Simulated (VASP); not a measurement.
# Hf3Au in VASP: further runs

Runs on Hf3Au. Level: r2SCAN. Tasks: single point.

All numbers are computed with VASP 6.6.1; they aren't measurements. Logs are shortened: lines on timing, memory, paths and dates and some standing lists are left out, and cuts for length are marked.

## 1. The cell of the first run

The structure is cubic, space group Pm-3m (No. 221). Conventional cell: a = 4.351 Å, b = 4.351 Å, c = 4.351 Å, α = 90.00°, β = 90.00°, γ = 90.00°. Hf (site symmetry 4/mmm) has 8 Hf at 3.08 Å and 4 Au at 3.08 Å within 4.0 Å. Within 4.0 Å of Au (site symmetry m-3m) lie 12 Hf at 3.08 Å.

## 2. Single point, r2SCAN

The input, POSCAR:

```
Hf3Au
1.0
    4.3506540000      0.0000000000      0.0000000000
    0.0000000000      4.3506540000      0.0000000000
    0.0000000000      0.0000000000      4.3506540000
Hf Au
3 1
Direct
    0.5000000000      0.0000000000      0.0000000000
    0.0000000000      0.5000000000      0.0000000000
    0.0000000000      0.0000000000      0.5000000000
    0.5000000000      0.5000000000      0.5000000000
```

The input, INCAR.step1:

```
SYSTEM = Hf3Au
ALGO = Normal
EDIFF = 1E-4
ENCUT = 520
GGA = PE
ISMEAR = 1
LASPH = .True.
LCHARG = .False.
LREAL = .False.
LWAVE = .True.
NBANDS = 28
NELM = 100
PREC = Accurate
SIGMA = 0.15
```

The input, INCAR.step2:

```
SYSTEM = Hf3Au
ALGO = Normal
EDIFF = 1E-6
ENCUT = 520
ISIF = 2
ISMEAR = 1
ISTART = 1
LASPH = .True.
LCHARG = .False.
LMIXTAU = .True.
LREAL = .False.
LWAVE = .False.
METAGGA = R2SCAN
NBANDS = 28
NELM = 100
PREC = Accurate
SIGMA = 0.15
```

The input, KPOINTS:

```
k-points
0
Gamma
  6 6 6
  0 0 0
```

Potentials or basis: VASP PAW PBE potentials, release 64 (Hf_pv, Au).

Launch:

```
$ cat potpaw_PBE.64/Hf_pv/POTCAR potpaw_PBE.64/Au/POTCAR > POTCAR
$ cp INCAR.step1 INCAR
$ mpirun -np 1 vasp_std > vasp.out
$ cp INCAR.step2 INCAR
$ mpirun -np 1 vasp_std > vasp.out
```

OUTCAR:

```text
SYSTEM = Hf3Au
   EDIFF = 1E-6
   ENCUT = 520
   ISIF = 2
   ISMEAR = 1
   ISTART = 1
   LASPH = .True.
   LREAL = .False.
   METAGGA = R2SCAN
   NELM = 100
   PREC = Accurate

 ion  position               nearest neighbor table
   1  0.500  0.000  0.000-   2 3.08   3 3.08   4 3.08   3 3.08   4 3.08   2 3.08   4 3.08   4 3.08
                             2 3.08   3 3.08   3 3.08   2 3.08
   2  0.000  0.500  0.000-   1 3.08   3 3.08   4 3.08   3 3.08   4 3.08   1 3.08   3 3.08   3 3.08
                             1 3.08   4 3.08   4 3.08   1 3.08
   3  0.000  0.000  0.500-   1 3.08   2 3.08   4 3.08   1 3.08   2 3.08   2 3.08   4 3.08   2 3.08
                             1 3.08   4 3.08   1 3.08   4 3.08
   4  0.500  0.500  0.500-   1 3.08   2 3.08   3 3.08   1 3.08   2 3.08   1 3.08   3 3.08   1 3.08
                             2 3.08   3 3.08   2 3.08   3 3.08

  LATTYP: Found a simple cubic cell.
 ALAT       =     4.3506540000

  Lattice vectors:

 A1 = (   4.3506540000,   0.0000000000,   0.0000000000)
 A2 = (   0.0000000000,   4.3506540000,   0.0000000000)
 A3 = (   0.0000000000,   0.0000000000,   4.3506540000)

Analysis of symmetry for initial positions (statically):
=====================================================================
 Subroutine PRICEL returns:
 Original cell was already a primitive cell.

 Routine SETGRP: Setting up the symmetry group for a
 simple cubic supercell.

 Subroutine GETGRP returns: Found 48 space group operations
 (whereof 48 operations were pure point group operations)
 out of a pool of 48 trial point group operations.

The static configuration has the point symmetry O_h .

Analysis of symmetry for dynamics (positions and initial velocities):
=====================================================================
 Subroutine PRICEL returns:
 Original cell was already a primitive cell.

 Routine SETGRP: Setting up the symmetry group for a
 simple cubic supercell.

 Subroutine GETGRP returns: Found 48 space group operations
 (whereof 48 operations were pure point group operations)
 out of a pool of 48 trial point group operations.

The dynamic configuration has the point symmetry O_h .

 Subroutine INISYM returns: Found 48 space group operations
 (whereof 48 operations are pure point group operations),
 and found     1 'primitive' translations

----------------------------------------------------------------------------------------

                                     Primitive cell

  volume of cell :      82.3500

  direct lattice vectors                    reciprocal lattice vectors
     4.350654000  0.000000000  0.000000000     0.229850501  0.000000000  0.000000000
     0.000000000  4.350654000  0.000000000     0.000000000  0.229850501  0.000000000
     0.000000000  0.000000000  4.350654000     0.000000000  0.000000000  0.229850501

  length of vectors
     4.350654000  4.350654000  4.350654000     0.229850501  0.229850501  0.229850501

  position of ions in fractional coordinates (direct lattice)
     0.500000000  0.000000000  0.000000000
     0.000000000  0.500000000  0.000000000
     0.000000000  0.000000000  0.500000000
     0.500000000  0.500000000  0.500000000

  ion indices of the primitive-cell ions
   primitive index   ion index
                 1           1
                 2           2
                 3           3
                 4           4

----------------------------------------------------------------------------------------

 KPOINTS: k-points

Automatic generation of k-mesh.
 Grid dimensions read from file:
 generate k-points for:    6    6    6

 Generating k-lattice:

  Cartesian coordinates                     Fractional coordinates (reciprocal lattice)
     0.038308417  0.000000000  0.000000000     0.166666667  0.000000000  0.000000000
     0.000000000  0.038308417  0.000000000     0.000000000  0.166666667  0.000000000
     0.000000000  0.000000000  0.038308417     0.000000000  0.000000000  0.166666667

  Length of vectors
     0.038308417  0.038308417  0.038308417

  Shift w.r.t. Gamma in fractional coordinates (k-lattice)
     0.000000000  0.000000000  0.000000000

 Subroutine IBZKPT returns following result:
 ===========================================

 Found     20 irreducible k-points:

 Following reciprocal coordinates:
            Coordinates               Weight
  0.000000  0.000000  0.000000      1.000000
  0.166667  0.000000  0.000000      6.000000
  0.333333  0.000000  0.000000      6.000000
  0.500000  0.000000  0.000000      3.000000
  0.166667  0.166667  0.000000     12.000000
  0.333333  0.166667  0.000000     24.000000
[... 12 lines left out ...]
  0.500000  0.500000  0.333333      6.000000
  0.500000  0.500000  0.500000      1.000000
   k-points           NKPTS =     20   k-points in BZ     NKDIM =     20   number of bands    NBANDS=     28
   number of dos      NEDOS =    301   number of ions     NIONS =      4
   total plane-waves  NPLWV =  32768
   dimension x,y,z NGX =    32 NGY =   32 NGZ =   32
   dimension x,y,z NGXF=    64 NGYF=   64 NGZF=   64
   ions per type =               3   1
   NGX,Y,Z   is equivalent  to a cutoff of  12.23, 12.23, 12.23 a.u.
   NGXF,Y,Z  is equivalent  to a cutoff of  24.46, 24.46, 24.46 a.u.
 SYSTEM =  Hf3Au
   PREC   = accura    normal or accurate (medium, high low for compatibility)
   ISTART =      1    job   : 0-new  1-cont  2-samecut
   ICHARG =      0    charge: 1-file 2-atom 10-const
   ISPIN  =      1    spin polarized calculation?
   LNONCOLLINEAR =      F non collinear calculations
   LSORBIT =      F    spin-orbit coupling
   LASPH  =      T    aspherical Exc in radial PAW
   ENCUT  =  520.0 eV  38.22 Ry    6.18 a.u.   8.09  8.09  8.09*2*pi/ulx,y,z
   NELM   =    100;   NELMIN=  2; NELMDL=  0     # of ELM steps
   EDIFF  = 0.1E-05   stopping-criterion for ELM
   LREAL  =      F    real-space projection
   EDIFFG = 0.1E-04   stopping-criterion for IOM
   NSW    =      0    number of steps for IOM
   IBRION =     -1    ionic relax: 0-MD 1-quasi-New 2-CG
   NFREE  =      0    steps in history (QN), initial steepest desc. (CG)
   ISIF   =      2    stress and relaxation
   ISYM   =      2    0-nonsym 1-usesym 2-fastsym
   POTIM  = 0.5000    time-step for ionic-motion
   TEBEG  =    0.0;   TEEND  =   0.0 temperature during run
   PSTRESS=    0.0 pullay stress
   NELECT =      41.0000    total number of electrons
   NUPDOWN=      -1.0000    fix difference up-down
   EMIN   =  10.00;   EMAX   =-10.00  energy-range for DOS
   EFERMI =   0.00;   METHOD = LEGACY
   ISMEAR =     1;   SIGMA  =   0.15  broadening in eV -4-tet -1-fermi 0-gaus
   EFERMI_NEDOS =   21; number of points for ismear=-14 and -15
   IALGO  =     38    algorithm
   IMIX   =      4    mixing-type and parameters
     AMIX     =   0.40;   BMIX     =  1.00
     AMIX_MAG =   1.60;   BMIX_MAG =  1.00
  volume/ion in A,a.u.               =      20.59       138.93
  Fermi-wavevector in a.u.,A,eV,Ry     =   1.297523  2.451962 22.906288  1.683565
  Thomas-Fermi vector in A             =   2.428910
   LORBIT       =      0    0 simple, 1 ext, 2 COOP (PROOUT), +10 PAW based schemes
   METAGGA = R2SCAN    functional components
   LHFCALC =     F    Hartree Fock is set to
   AEXX    =    0.0000 exact exchange contribution
   IVDW    =     0    specifies the selected vdW correction
   LEPSILON=     F    determine dielectric tensor
   LRPA    =     F    only Hartree local field effects (RPA)
 non-spin polarized calculation
 Methfessel and Paxton  Order N= 1 SIGMA  =   0.15
  energy-cutoff  :      520.00
  volume of cell :       82.35
 maximum number of plane-waves:      2272
   NGX = 17   NGY = 17   NGZ = 17

 number of electron      41.0000012 magnetization

 Free energy of the ion-electron system (eV)
  ---------------------------------------------------
  ext. energy  EPLUGINS =         0.00000000
  ---------------------------------------------------
  free energy    TOTEN  =      -186.80485916 eV

  energy without entropy =     -186.80908306  energy(sigma->0) =     -186.80626713

 E-fermi :   5.7431     XC(G=0): -12.6377

 val. band max:        5.6794297096   @ k =   0.3333   0.3333   0.3333
 cond. band min:       5.7635851781   @ k =   0.5000   0.3333   0.3333
 fundamental gap:      0.0841554685
 Fermi energy:         5.7430682690

 k-point     1 :       0.0000    0.0000    0.0000
  band No.  band energies     occupation
      1     -26.1690      2.00000
      2     -26.1690      2.00000
      3     -26.1690      2.00000
      4     -25.7596      2.00000
      5     -25.7596      2.00000
      6     -25.7596      2.00000
[... 20 lines left out ...]
     27      10.0672      0.00000
     28      11.6337      0.00000

 k-point     2 :       0.1667    0.0000    0.0000
  band No.  band energies     occupation
      1     -26.1424      2.00000
      2     -26.1424      2.00000
      3     -26.1294      2.00000
      4     -25.7695      2.00000
      5     -25.7695      2.00000
      6     -25.7638      2.00000
[... 20 lines left out ...]
     27      10.3533      0.00000
     28      10.7798      0.00000

 k-point     3 :       0.3333    0.0000    0.0000
  band No.  band energies     occupation
      1     -26.0775      2.00000
      2     -26.0775      2.00000
      3     -26.0204      2.00000
      4     -25.8004      2.00000
      5     -25.8004      2.00000
      6     -25.7721      2.00000
[... 20 lines left out ...]
     27       9.7158      0.00000
     28       9.7158      0.00000

 k-point     4 :       0.5000    0.0000    0.0000
  band No.  band energies     occupation
      1     -26.0333      2.00000
      2     -26.0333      2.00000
      3     -25.9151      2.00000
      4     -25.8277      2.00000
      5     -25.8277      2.00000
      6     -25.7762      2.00000
[... 20 lines left out ...]
     27       9.1500      0.00000
     28       9.1500      0.00000

 k-point     5 :       0.1667    0.1667    0.0000
  band No.  band energies     occupation
      1     -26.1589      2.00000
      2     -26.1152      2.00000
      3     -26.0580      2.00000
      4     -25.8185      2.00000
      5     -25.7770      2.00000
      6     -25.7276      2.00000
[... 20 lines left out ...]
     27      10.4221      0.00000
     28      10.5735      0.00000

 k-point     6 :       0.3333    0.1667    0.0000
  band No.  band energies     occupation
      1     -26.1168      2.00000
      2     -26.0482      2.00000
      3     -25.9674      2.00000
      4     -25.8789      2.00000
      5     -25.8024      2.00000
      6     -25.7046      2.00000
[... 339 lines left out ...]
      5     -25.6483      2.00000
      6     -25.6483      2.00000
[... 20 lines left out ...]
     27       9.9882      0.00000
     28      10.4021      0.00000

 k-point    18 :       0.5000    0.3333    0.3333
  band No.  band energies     occupation
      1     -26.2714      2.00000
      2     -26.1138      2.00000
      3     -26.0949      2.00000
      4     -26.0572      2.00000
      5     -25.6321      2.00000
      6     -25.5744      2.00000
[... 20 lines left out ...]
     27       9.9227      0.00000
     28       9.9388      0.00000

 k-point    19 :       0.5000    0.5000    0.3333
  band No.  band energies     occupation
      1     -26.3113      2.00000
      2     -26.1457      2.00000
      3     -26.1027      2.00000
      4     -26.1027      2.00000
      5     -25.5654      2.00000
      6     -25.5654      2.00000
[... 20 lines left out ...]
     27       9.8019      0.00000
     28       9.8019      0.00000

 k-point    20 :       0.5000    0.5000    0.5000
  band No.  band energies     occupation
      1     -26.3650      2.00000
      2     -26.1438      2.00000
      3     -26.1438      2.00000
      4     -26.1438      2.00000
      5     -25.5235      2.00000
      6     -25.5235      2.00000
[... 20 lines left out ...]
     27       9.6787      0.00000
     28       9.6787      0.00000

------------------------ aborting loop because EDIFF is reached ----------------------------------------

  FORCE on cell =-STRESS in cart. coord.  units (eV):
  Direction    XX          YY          ZZ          XY          YZ          ZX
  --------------------------------------------------------------------------------------
  -------------------------------------------------------------------------------------
  Total       -1.5614905     -1.5614905     -1.5614905      0.0000000     -0.0000000      0.0000000
  in kB      -30.3798960    -30.3798960    -30.3798960      0.0000000     -0.0000000      0.0000000
  external PRESSURE =     -30.3798960 kB  Pullay stress =       0.0000000 kB

 VOLUME and BASIS-vectors are now :
 -----------------------------------------------------------------------------
  energy-cutoff  :      520.00
  volume of cell :       82.35
      direct lattice vectors                 reciprocal lattice vectors
     4.350654000  0.000000000  0.000000000     0.229850501  0.000000000  0.000000000
     0.000000000  4.350654000  0.000000000     0.000000000  0.229850501  0.000000000
     0.000000000  0.000000000  4.350654000     0.000000000  0.000000000  0.229850501

 POSITION                                       TOTAL-FORCE (eV/Angst)
 -----------------------------------------------------------------------------------
      2.17533      0.00000      0.00000         0.000000      0.000000      0.000000
      0.00000      2.17533      0.00000         0.000000      0.000000      0.000000
      0.00000      0.00000      2.17533         0.000000      0.000000      0.000000
      2.17533      2.17533      2.17533         0.000000      0.000000      0.000000
 -----------------------------------------------------------------------------------
    total drift:                                0.000000      0.000000     -0.000000

  FREE ENERGIE OF THE ION-ELECTRON SYSTEM (eV)
  ---------------------------------------------------
  free  energy   TOTEN  =      -186.8048591627 eV

  energy  without entropy=     -186.8090830624  energy(sigma->0) =     -186.80626713
```

Run time: 3.8 min. Hardware: 1 thread of Oxide Virtual Turin-like, shared host; peak memory 0.17 GiB.

Results:

```
Free energy            : -186.8049 eV
Pressure               : -3.0 GPa
Band gap on the k mesh : zero (an odd number of electrons rules out a gap without spin polarisation)
```

Caveat: the cell stands under tension; the PAW data sets were made with another functional, which shifts forces and pressure a little; spin-orbit coupling is left out, which moves the levels of the heavy elements.

## 3. Single point, r2SCAN

Changes to POSCAR since step 2:

```diff
@@ -10,3 +10,3 @@
     0.0000000000      0.5000000000      0.0000000000
-    0.0000000000      0.0000000000      0.5000000000
+    0.0000000000      0.0000000000      0.4770149499
     0.5000000000      0.5000000000      0.5000000000
```

The input, INCAR.step1:

```
SYSTEM = Hf3Au
PREC = Accurate
ENCUT = 520
ISMEAR = 1
SIGMA = 0.15
LREAL = .False.
LASPH = .True.
NELM = 80
NBANDS = 28
GGA = PE
ALGO = Normal
EDIFF = 1E-4
LWAVE = .True.
LCHARG = .False.
```

The input, INCAR.step2:

```
SYSTEM = Hf3Au
PREC = Accurate
ENCUT = 520
EDIFF = 1E-7
ISMEAR = 1
SIGMA = 0.15
LREAL = .False.
LASPH = .True.
NELM = 80
ALGO = Normal
ISIF = 2
LWAVE = .False.
LCHARG = .False.
METAGGA = R2SCAN
LMIXTAU = .True.
NBANDS = 28
ISTART = 1
```

The input, KPOINTS:

```
regular mesh
0
Gamma
  6 6 6
  0 0 0
```

Potentials or basis: VASP PAW PBE potentials, release 64 (Hf_pv, Au).

Launch:

```
$ cat potpaw_PBE.64/Hf_pv/POTCAR potpaw_PBE.64/Au/POTCAR > POTCAR
$ cp INCAR.step1 INCAR
$ mpirun -np 1 vasp_std > vasp.out
$ cp INCAR.step2 INCAR
$ mpirun -np 1 vasp_std > vasp.out
```

Wall time 6.4 min (1 thread of Oxide Virtual Turin-like, shared host); peak memory 0.21 GiB.

The run converged. Its results:

* Free energy: -186.7536 eV
* Pressure: -2.7 GPa
* Largest force: 1.024 eV/Å
* Band gap on the k mesh: zero (an odd number of electrons rules out a gap without spin polarisation)

Forces in eV/Å, atoms in the order of the input:
```
Hf   0.000  0.000 -0.501
Hf   0.000  0.000 -0.501
Hf   0.000  0.000  1.024
Au   0.000  0.000 -0.021
```

Levels at points of the mesh, in eV from the Fermi level:
```csv
k point,band 17,band 18,band 19,band 20,band 21,band 22,band 23,band 24
"(0.00, 0.00, 0.00)",-0.59,-0.57,-0.57,0.20,0.21,2.07,2.10,2.10
"(0.50, 0.00, 0.00)",-2.20,-0.89,-0.88,-0.84,1.27,1.34,1.61,1.84
"(0.00, 0.00, 0.50)",-2.21,-0.88,-0.88,-0.86,1.33,1.33,1.56,1.56
"(0.50, 0.50, 0.00)",-3.34,-1.67,-1.08,-0.34,-0.12,-0.12,1.79,1.79
"(0.00, 0.50, 0.50)",-3.34,-1.68,-1.07,-0.36,-0.07,-0.06,1.75,1.76
"(0.50, 0.50, 0.50)",-1.63,-1.59,-0.11,-0.10,-0.10,0.82,1.43,1.47
```

Caveat: the PAW data sets were made with another functional, which shifts forces and pressure a little; spin-orbit coupling is left out, which moves the levels of the heavy elements.

## 4. Single point, r2SCAN

Changes to POSCAR since step 3:

```diff
@@ -10,3 +10,3 @@
     0.0000000000      0.5000000000      0.0000000000
-    0.0000000000      0.0000000000      0.4770149499
+    0.0000000000      0.0000000000      0.5229850501
     0.5000000000      0.5000000000      0.5000000000
```

The input, INCAR.step1:

```
SYSTEM = Hf3Au
ALGO = Normal
EDIFF = 1E-4
ENCUT = 520
GGA = PE
ISMEAR = 1
LASPH = .TRUE.
LCHARG = .FALSE.
LREAL = .FALSE.
LWAVE = .TRUE.
NBANDS = 28
NELM = 100
PREC = Accurate
SIGMA = 0.15
```

The input, INCAR.step2:

```
SYSTEM = Hf3Au
ALGO = Normal
EDIFF = 1E-6
ENCUT = 520
ISIF = 2
ISMEAR = 1
ISTART = 1
LASPH = .TRUE.
LCHARG = .FALSE.
LMIXTAU = .TRUE.
LREAL = .FALSE.
LWAVE = .FALSE.
METAGGA = R2SCAN
NBANDS = 28
NELM = 100
PREC = Accurate
SIGMA = 0.15
```

The input, KPOINTS:

```
k-points
0
G
  6 6 6
  0 0 0
```

Launch:

```
$ cat potpaw_PBE.64/Hf_pv/POTCAR potpaw_PBE.64/Au/POTCAR > POTCAR
$ cp INCAR.step1 INCAR
$ mpirun -np 1 vasp_std > vasp.out
$ cp INCAR.step2 INCAR
$ mpirun -np 1 vasp_std > vasp.out
```

It took 5.4 min on 1 thread of Oxide Virtual Turin-like, shared host; peak memory 0.21 GiB.

It converged, with:

```
Free energy            : -186.7536 eV
Pressure               : -2.7 GPa
Largest force          : 1.024 eV/Å
Band gap on the k mesh : zero (an odd number of electrons rules out a gap without spin polarisation)
```

Forces on the atoms (eV/Å):
```
Hf   0.000  0.000  0.501
Hf   0.000  0.000  0.501
Hf   0.000  0.000 -1.024
Au   0.000  0.000  0.021
```

Levels at points of the mesh, in eV from the Fermi level:
| k point | band 18 | band 19 | band 20 | band 21 | band 22 | band 23 |
| --- | --- | --- | --- | --- | --- | --- |
| (0.00, 0.00, 0.00) | -0.57 | -0.57 | 0.20 | 0.21 | 2.07 | 2.10 |
| (0.50, 0.00, 0.00) | -0.89 | -0.88 | -0.84 | 1.27 | 1.34 | 1.61 |
| (0.00, 0.00, 0.50) | -0.88 | -0.88 | -0.86 | 1.33 | 1.33 | 1.56 |
| (0.50, 0.50, 0.00) | -1.67 | -1.08 | -0.34 | -0.12 | -0.12 | 1.79 |
| (0.00, 0.50, 0.50) | -1.68 | -1.07 | -0.36 | -0.07 | -0.06 | 1.75 |
| (0.50, 0.50, 0.50) | -1.59 | -0.11 | -0.10 | -0.10 | 0.82 | 1.43 |

Caveat: the PAW data sets were made with another functional, which shifts forces and pressure a little; spin-orbit coupling is left out, which moves the levels of the heavy elements.

The gap in the log of VASP goes by the Fermi energy; the results here count the filled bands.